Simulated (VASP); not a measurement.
## Iridium: energy above the lowest point against volume scale, fitted and tested on a withheld row

System: Iridium, 1 Ir in the cell, space group Fm-3m. From the study “Iridium: structure and properties in VASP”.

Method: optB86b-vdW; plane waves and PAW (Ir) (VASP 6.6.1). Settings shared by all rows: PAW datasets (Ir), PAW release PBE 64, 10×10×10 k-mesh, ENCUT 400 eV, ISMEAR 1, SIGMA 0.2 eV. The k-sampling is coarse for a metal, so the Fermi level, pressures and the shape of the cell carry errors. All values are for a static lattice at zero temperature.

Computed values, one withheld:

| volume scale | energy above the lowest point (meV/atom) |
| --- | --- |
| 0.94 | 66.91 |
| 0.96 | ? |
| 0.98 | 6.80 |
| 1 | 0.00 |
| 1.02 | 6.35 |
| 1.04 | 24.34 |
| 1.06 | 52.60 |

Q: What energy above the lowest point should the row at volume scale = 0.96 hold? Fit a suitable law to the other rows.

**Law.** Energy against volume follows the Birch–Murnaghan form, which is a polynomial in the Eulerian strain: third order, a cubic in t = (V/1)^(−2/3) − 1. In symbols, E = c0 + c1 t + c2 t² + c3 t³, with energy above the lowest point in meV/atom.

**Fit.** Least squares on 6 rows gives c0 = 0.0019976, c1 = -3.4689, c2 = 36934.1 and c3 = 20780.2.

```csv
volume scale,t,computed,fit,computed − fit
0.94,0.042113,66.91,66.910,0.000
0.98,0.01356,6.80,6.798,0.002
1,0,0.00,0.002,-0.002
1.02,-0.013115,6.35,6.353,-0.003
1.04,-0.025808,24.34,24.335,0.005
1.06,-0.038101,52.60,52.602,-0.002
```

The slope vanishes at t = 4.70e-5, so the minimum lies at V = 1 × (1 + t)^(−3/2) = 0.9999.

**Prediction.** At volume scale = 0.96, t = 0.027588, so the law predicts 28.454 meV/atom. The computed value is 28.47 meV/atom, 0.016 above the prediction. The row lies between fitted rows, so this is an interpolation. The miss is 5.5 times the rms residual of the fit, 0.003.

Measured cost of this study's runs, whether or not they are used above (VASP, SCF, optB86b-vdW, Ir, 1 atom, k-mesh 10×10×10, cutoff 400 eV): 7 runs, 11 to 14 s each, on 2 MPI ranks of AMD EPYC 7R43 (Zen 3), shared host.

[Lines on the potential files, build, host, timing and source positions are cut from VASP's logs without a mark.]

[Logs are printed without paths, hosts, clocks, repeated set-up lines and the standing remarks that a program may print on its own settings, such as how far it seeks lower states.]

[Hosts, paths, dates, database ids (printed as entryN), source tags and the programs' standing remarks are cut or masked in the printed files.]

[A measured line is paired with the nearest computed mode of its activity, which favours agreement.]

[In band tables of VASP the shares of atoms and orbitals are scaled to a sum of 1 inside the atoms' spheres.]
